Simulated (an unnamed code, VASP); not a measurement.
# Si62As (As-vacancy pair (E centre) in Si): VASP beside the unnamed code

Wanted: the spread between two codes on one cell, functional and k mesh. Of the first pair: The structure shown is the start of the unnamed-code relaxation below; VASP solves that cell, so the two are compared at the walk's first step.

Calculated with the unnamed code; plane waves, with VASP 6.6.1 beside it; LDA.

## Step 1: The starting structure

The cell holds 63 atoms: 62 Si and 1 As. Its edges and angles: a = 10.804 Å, b = 10.804 Å, c = 10.804 Å, α = 90.0°, β = 90.0°, γ = 90.0°. It derives from Si (Si (Fd-3m)). Nearest the centre at fractional (0.312, 0.312, 0.312): As63 at 1.12 Å, Si5 at 2.83 Å, Si40 at 2.83 Å, Si6 at 2.90 Å, Si47 at 2.91 Å, Si4 at 2.93 Å, Si25 at 2.94 Å, Si8 at 3.90 Å. The cell carries charge −1.

## Step 2: unnamed code: relaxation, LDA

The unnamed code runs on its default PAW (the set named soft_2) files.

The two programs are compared at the cell with which this relaxation starts, whose forces are those of its first step.

input.yaml reads:

```yaml
relax:
  f_tol: 0.02
  max_steps: 80
  random_displacement: { amplitude: 0.12, seed: 198 }
crystal:
  lattice:
    - [10.80396092, 0.0, 0.0]
    - [0.0, 10.80396092, 0.0]
    - [0.0, 0.0, 10.80396092]
  atoms:
    - { symbol: Si, position: [0.0, 0.0, 0.25] }
    - { symbol: Si, position: [0.0, 0.25, 0.0] }
    - { symbol: Si, position: [0.25, 0.0, 0.0] }
    - { symbol: As, position: [0.25, 0.25, 0.25] }
    - { symbol: Si, position: [0.125, 0.125, 0.375] }
    - { symbol: Si, position: [0.125, 0.375, 0.125] }
    - { symbol: Si, position: [0.375, 0.125, 0.125] }
    - { symbol: Si, position: [0.0, 0.0, 0.75] }
    - { symbol: Si, position: [0.0, 0.25, 0.5] }
    - { symbol: Si, position: [0.25, 0.0, 0.5] }
    - { symbol: Si, position: [0.25, 0.25, 0.75] }
    - { symbol: Si, position: [0.125, 0.125, 0.875] }
    - { symbol: Si, position: [0.125, 0.375, 0.625] }
    - { symbol: Si, position: [0.375, 0.125, 0.625] }
    - { symbol: Si, position: [0.375, 0.375, 0.875] }
    - { symbol: Si, position: [0.0, 0.5, 0.25] }
    - { symbol: Si, position: [0.0, 0.75, 0.0] }
    - { symbol: Si, position: [0.25, 0.5, 0.0] }
    - { symbol: Si, position: [0.25, 0.75, 0.25] }
    - { symbol: Si, position: [0.125, 0.625, 0.375] }
    - { symbol: Si, position: [0.125, 0.875, 0.125] }
    - { symbol: Si, position: [0.375, 0.625, 0.125] }
    - { symbol: Si, position: [0.375, 0.875, 0.375] }
    - { symbol: Si, position: [0.0, 0.5, 0.75] }
    - { symbol: Si, position: [0.0, 0.75, 0.5] }
    - { symbol: Si, position: [0.25, 0.5, 0.5] }
    - { symbol: Si, position: [0.25, 0.75, 0.75] }
    - { symbol: Si, position: [0.125, 0.625, 0.875] }
    - { symbol: Si, position: [0.125, 0.875, 0.625] }
    - { symbol: Si, position: [0.375, 0.625, 0.625] }
    - { symbol: Si, position: [0.375, 0.875, 0.875] }
    - { symbol: Si, position: [0.5, 0.0, 0.25] }
    - { symbol: Si, position: [0.5, 0.25, 0.0] }
    - { symbol: Si, position: [0.75, 0.0, 0.0] }
    - { symbol: Si, position: [0.75, 0.25, 0.25] }
    - { symbol: Si, position: [0.625, 0.125, 0.375] }
    - { symbol: Si, position: [0.625, 0.375, 0.125] }
    - { symbol: Si, position: [0.875, 0.125, 0.125] }
    - { symbol: Si, position: [0.875, 0.375, 0.375] }
    - { symbol: Si, position: [0.5, 0.0, 0.75] }
    - { symbol: Si, position: [0.5, 0.25, 0.5] }
    - { symbol: Si, position: [0.75, 0.0, 0.5] }
    - { symbol: Si, position: [0.75, 0.25, 0.75] }
    - { symbol: Si, position: [0.625, 0.125, 0.875] }
    - { symbol: Si, position: [0.625, 0.375, 0.625] }
    - { symbol: Si, position: [0.875, 0.125, 0.625] }
    - { symbol: Si, position: [0.875, 0.375, 0.875] }
    - { symbol: Si, position: [0.5, 0.5, 0.25] }
    - { symbol: Si, position: [0.5, 0.75, 0.0] }
    - { symbol: Si, position: [0.75, 0.5, 0.0] }
    - { symbol: Si, position: [0.75, 0.75, 0.25] }
    - { symbol: Si, position: [0.625, 0.625, 0.375] }
    - { symbol: Si, position: [0.625, 0.875, 0.125] }
    - { symbol: Si, position: [0.875, 0.625, 0.125] }
    - { symbol: Si, position: [0.875, 0.875, 0.375] }
    - { symbol: Si, position: [0.5, 0.5, 0.75] }
    - { symbol: Si, position: [0.5, 0.75, 0.5] }
    - { symbol: Si, position: [0.75, 0.5, 0.5] }
    - { symbol: Si, position: [0.75, 0.75, 0.75] }
    - { symbol: Si, position: [0.625, 0.625, 0.875] }
    - { symbol: Si, position: [0.625, 0.875, 0.625] }
    - { symbol: Si, position: [0.875, 0.625, 0.625] }
    - { symbol: Si, position: [0.875, 0.875, 0.875] }
  host:
    repeats: [2, 2, 2]
    atoms:
      - { symbol: Si, position: [0.0, 0.0, 0.5] }
      - { symbol: Si, position: [0.0, 0.5, 0.0] }
      # ... 6 more atoms of the perfect host
total_charge: -1
basis:
  ecutwfc: 420
  xc_grid: 2
hamiltonian:
  xc: lda
kpoints:
  mp_grid: { grid: [1, 1, 1], shift: [0.25, 0.25, 0.25] }
scf:
  occupations: { method: fermi_dirac, width: 0.01 }
  max_iter: 120
output:
  forces: true
  charged_corrections:
    epsilon: 13.26
    static_epsilon: 13.26
    defect_position: [0.3125, 0.3125, 0.3125]
checkpoint:
  write: "../relax1.run"
  compress: false
  write_wavefunctions: true
  write_every: 100000
```

Command:

```bash
$ dft run input.yaml --threads 2 --pin off --max-ram 4710MiB --backend cpu --events-out ev --progress --plain --runs-dir out
```

Numbers of over 12 decimals in the logs are rounded to 6 here.

The program printed:

```text
Engine: dft, aarch64-unknown-linux-gnu
Pseudopotentials: kind: paw
Pseudopotential: Si, paw, valence charge 4, recommended cutoff 420 eV (normal), Si.paw
Pseudopotential: As, paw, valence charge 15, recommended cutoff 420 eV (normal), As.paw
Functional definition: SPW92
  exchange = slater_x
  correlation = pw_c
Crystal: 63 atoms, lattice volume = 1261.099 Å³
Basis set: ecut = 420 eV, 24573 PW (Γ), exchange–correlation on 150×150×150 points (8 copies of the dense FFT grid, shifted against one another)
Bands: 195, of which v1, the nominal top of the filled ones, is band 132 counted from 1 (131 counted from 0)
Symmetry: 1 space group operations
k-points: 1
Non-local potential: Si, projectors of the file, l = 0: 2, l = 1: 2, l = 2: 2
Non-local potential: As, projectors of the file, l = 0: 2, l = 1: 2, l = 2: 3, l = 3: 1
PAW form: soft (Blöchl's): semilocal exchange-correlation on the pseudo side does not see the compensation charge
PAW frozen core: Si, regenerated for the run's functional, and the local potential with it (the file was generated under x = pbe(κ = 0.804, μ = 0.219515), c = pbe(β = 0.066725))
PAW frozen core: As, regenerated for the run's functional, and the local potential with it (the file was generated under x = pbe(κ = 0.804, μ = 0.219515), c = pbe(β = 0.066725))
PAW one-centre angular grid: Si, 110 points (default); XC on 64 Gauss nodes
PAW one-centre angular grid: As, 590 points (default); XC on 64 Gauss nodes
Initial density: superposition of atomic densities (neutral atoms scaled as one to the charged cell's electrons: chi_scale 0, normalization atom), corrected by the library's trained network
Initial wavefunctions: pseudopotential atomic-orbital guess
Functional: x = slater, c = lda
SCF iter   1: F=—  HF=-42494.398484 eV  |F-HF|=—  |Δ(HF+E_count)|=         —  Δρ=5.44e-3  dr2=4.59e-1  ethr=1.77e-3  ⟨swp⟩=6.0  Hψ=894  notcnv=0  defer=40
preconditioner: auto → Resta (q_TF=auto, 2.102 Å⁻¹)  ε∞=5.6  [insulator: Δε(μ)=0.026 eV  Ē_g=7.781 eV  σ=0.010 eV  W_gap=0.57  n_scr=202 (ndim 8)  ℏωp=16.7 eV  f_vac=0.000  D(μ)=67.09/eV (n_scr^D=618)  ε∞_Penn≈5.6]
SCF iter   2: F=—  HF=-42494.333788 eV  |F-HF|=—  |Δ(HF+E_count)|=   6.47e-2  Δρ=3.06e-3  dr2=1.36e-1  ethr=1.74e-4  ⟨swp⟩=1.0  Hψ=225  notcnv=0  defer=55
preconditioner: auto → Kerker (q_TF=auto, 2.102 Å⁻¹)  [metal: Δε(μ)=0.014 eV  Ē_g=7.781 eV  σ=0.010 eV  W_gap=0.34  n_scr=202 (ndim 8)  ℏωp=16.7 eV  f_vac=0.000  D(μ)=88.58/eV (n_scr^D=948)]
SCF iter   3: F=—  HF=-42494.316428 eV  |F-HF|=—  |Δ(HF+E_count)|=   1.74e-2  Δρ=1.67e-3  dr2=6.94e-2  ethr=5.14e-5  ⟨swp⟩=2.0  Hψ=148  notcnv=0  defer=55
SCF iter   4: F=—  HF=-42494.310741 eV  |F-HF|=—  |Δ(HF+E_count)|=   5.69e-3  Δρ=5.53e-4  dr2=1.25e-2  ethr=2.63e-5  ⟨swp⟩=2.0  Hψ=151  notcnv=0  defer=55
SCF iter   5: F=—  HF=-42494.310325 eV  |F-HF|=—  |Δ(HF+E_count)|=   4.16e-4  Δρ=2.62e-4  dr2=2.81e-3  ethr=4.73e-6  ⟨swp⟩=2.0  Hψ=272  notcnv=0  defer=55
SCF iter   6: F=—  HF=-42494.309278 eV  |F-HF|=—  |Δ(HF+E_count)|=   1.05e-3  Δρ=7.21e-5  dr2=2.00e-4  ethr=1.07e-6  ⟨swp⟩=2.0  Hψ=272  notcnv=0  defer=55
SCF iter   7: F=—  HF=-42494.309188 eV  |F-HF|=—  |Δ(HF+E_count)|=   9.02e-5  Δρ=3.16e-5  dr2=4.92e-5  ethr=7.56e-8  ⟨swp⟩=2.0  Hψ=273  notcnv=0  defer=55
SCF iter   8: F=-42494.309175 eV  HF=-42494.309181 eV  |F-HF|=5.27e-6  |Δ(HF+E_count)|=   6.91e-6  Δρ=8.93e-6  dr2=6.41e-6  ethr=3.79e-9  ⟨swp⟩=3.0  Hψ=555  notcnv=0
SCF 1 converged in 8 iterations: F = -42494.309175 eV  dr2 = 6.41e-6
  greatest PAW one-centre occupation: 0.999 electrons in one spin orbital (limit 2), on the As atom at site 3 (counted from 0), in its partial waves of l = 2
relax step   1: F+E_penalty+E_count = -42494.30917534 eV  Δ(F+E_penalty+E_count) = +0.000e0 eV  max|allowed force component| = 2.948e0 eV/Å  Δτ_max = 0.0000 Å  (8 SCF iters, dr2 threshold 1.00e-5 eV, accepted)
Initial density: handed on by an earlier stage of this run
Initial wavefunctions: those handed on with the density
iter 1 solved again at ethr=4.54e-4 eV; its pass at ethr=3.10e-3 eV (dr2=1.20e0 eV) is discarded
SCF iter   1: F=—  HF=-42500.188224 eV  |F-HF|=—  |Δ(HF+E_count)|=         —  Δρ=8.05e-3  dr2=1.21e0  ethr=4.54e-4  ⟨swp⟩=1.0  Hψ=913  notcnv=0  defer=55
preconditioner: auto → Resta (q_TF=auto, 2.102 Å⁻¹)  ε∞=5.6  [insulator: Δε(μ)=0.037 eV  Ē_g=7.796 eV  σ=0.010 eV  W_gap=0.73  n_scr=202 (ndim 8)  ℏωp=16.7 eV  f_vac=0.000  D(μ)=47.40/eV (n_scr^D=388)  ε∞_Penn≈5.6]
SCF iter   2: F=—  HF=-42499.976999 eV  |F-HF|=—  |Δ(HF+E_count)|=   2.11e-1  Δρ=4.70e-3  dr2=4.79e-1  ethr=4.54e-4  ⟨swp⟩=3.0  Hψ=272  notcnv=0  defer=55
preconditioner: auto → Kerker (q_TF=auto, 2.102 Å⁻¹)  [metal: Δε(μ)=0.021 eV  Ē_g=7.796 eV  σ=0.010 eV  W_gap=0.48  n_scr=202 (ndim 8)  ℏωp=16.7 eV  f_vac=0.000  D(μ)=77.05/eV (n_scr^D=750)]
[...]
atom  45  Si     0.00295686     0.00296239     0.00298427
  atom  46  Si     0.00465244    -0.00782043     0.00614653
  atom  47  Si     0.00092723    -0.00597445     0.00119070
  atom  48  Si    -0.00780043     0.00564342    -0.00011808
  atom  49  Si     0.00903925     0.00484707    -0.00213805
  atom  50  Si    -0.00137825     0.01466223    -0.00490916
  atom  51  Si    -0.00051212     0.00361872    -0.00765657
  atom  52  Si     0.00565479     0.00389110     0.00213002
  atom  53  Si     0.00293001     0.00029655    -0.00723364
  atom  54  Si     0.00199610     0.00250665    -0.00289101
  atom  55  Si     0.00025330    -0.00138195     0.00685934
  atom  56  Si     0.00107624     0.00268697     0.00448919
  atom  57  Si     0.00041929     0.00390290     0.00120834
  atom  58  Si     0.00707499     0.00740872     0.00533792
  atom  59  Si     0.00389715     0.00499173     0.00463227
  atom  60  Si     0.00279216     0.00545741    -0.00336662
  atom  61  Si     0.00536653    -0.00439847     0.00608091
  atom  62  Si    -0.00303347     0.00430936     0.00530963
  atom  63  Si    -0.00235236    -0.00224467    -0.00092991
  max |Σ_I F_I| component: 1.25e-5 eV/Å
--- Charged-cell corrections in eV (Makov–Payne, q = -1.000 e, ε = 13.260) ---
  F (periodic)     = -42500.833670  (uncorrected; the corrections below are reported, never added to it)
  E_corr1          = +0.142594  (monopole, q²α_M/2εL)
  F Makov-Payne    = -42500.691077  (F + E_corr1; no measured alignment; for a localised charge, not one spread in a band: unchecked)
  no potential alignment in this run, which stands beside a crystal: run the host's input off dft write-host-input, and read the two finished runs by dft place-levels (neither reads a slab, a wire or a sheet, whose cell leaves a vacuum)
--- Band table (eV) ---
  k-point 0: bands = [... 128 lower, 5.4620, 5.6974, 5.7247, 6.4076, 6.7519, 6.8712, 6.9749, 6.9895, ... 59 higher]
--- Relaxed structure (15 steps of the walk, 13 accepted, 0 SCFs on fresh bases) ---
  F+E_penalty+E_count = -42500.83367028 eV   max|allowed force component| = 1.466e-2 eV/Å
  atoms:
    - { symbol: Si, position: [-0.00241746, 0.0022879, 0.250123] }
    - { symbol: Si, position: [-0.000418151, 0.249270, 0.0010245] }
    - { symbol: Si, position: [0.248717, 0.00213817, -0.00106928] }
    - { symbol: As, position: [0.269502, 0.267262, 0.270810] }
    - { symbol: Si, position: [0.128118, 0.126391, 0.372161] }
    - { symbol: Si, position: [0.126387, 0.369985, 0.127779] }
    - { symbol: Si, position: [0.370817, 0.126346, 0.129387] }
    - { symbol: Si, position: [0.00022767, -0.000793671, 0.749897] }
    - { symbol: Si, position: [0.00380865, 0.251457, 0.498371] }
    - { symbol: Si, position: [0.251097, 0.00184039, 0.501223] }
    - { symbol: Si, position: [0.253323, 0.250041, 0.745294] }
    - { symbol: Si, position: [0.125223, 0.127520, 0.872038] }
    - { symbol: Si, position: [0.143186, 0.377496, 0.607724] }
    - { symbol: Si, position: [0.381961, 0.124090, 0.624407] }
    - { symbol: Si, position: [0.374452, 0.375413, 0.875566] }
    - { symbol: Si, position: [0.00119552, 0.498570, 0.250020] }
    - { symbol: Si, position: [-0.00171266, 0.747501, -0.00040696] }
    - { symbol: Si, position: [0.248692, 0.498550, 0.00258131] }
    - { symbol: Si, position: [0.245611, 0.756551, 0.246965] }
    - { symbol: Si, position: [0.131362, 0.623124, 0.372510] }
    - { symbol: Si, position: [0.120298, 0.879287, 0.121767] }
    - { symbol: Si, position: [0.371308, 0.623461, 0.132388] }
    - { symbol: Si, position: [0.374663, 0.875481, 0.376045] }
    - { symbol: Si, position: [0.00652711, 0.496036, 0.743927] }
    - { symbol: Si, position: [0.00245319, 0.744737, 0.500683] }
[...]
- { symbol: Si, position: [0.500356, 0.496715, 0.747135] }
    - { symbol: Si, position: [0.502124, 0.753674, 0.503440] }
    - { symbol: Si, position: [0.745690, 0.496589, 0.501641] }
    - { symbol: Si, position: [0.750950, 0.745869, 0.752166] }
    - { symbol: Si, position: [0.623578, 0.620588, 0.876579] }
    - { symbol: Si, position: [0.628250, 0.875919, 0.629579] }
    - { symbol: Si, position: [0.875258, 0.620503, 0.624754] }
    - { symbol: Si, position: [0.874401, 0.874317, 0.875767] }
```

Wall time 3.6 min (2 threads of Arm Neoverse V2, shared host); peak memory 1.5 GiB.

(Part 1 of 4 ends here.)

[Lines on the potential files, build, host, timing and source positions are cut from VASP's logs without a mark.]

[Logs are printed without paths, hosts, clocks, repeated set-up lines and the standing remarks that a program may print on its own settings, such as how far it seeks lower states.]

[Hosts, paths, dates, database ids (printed as entryN), source tags and the programs' standing remarks are cut or masked in the printed files.]

[VASP runs that did not converge can be left out without a line of their own.]
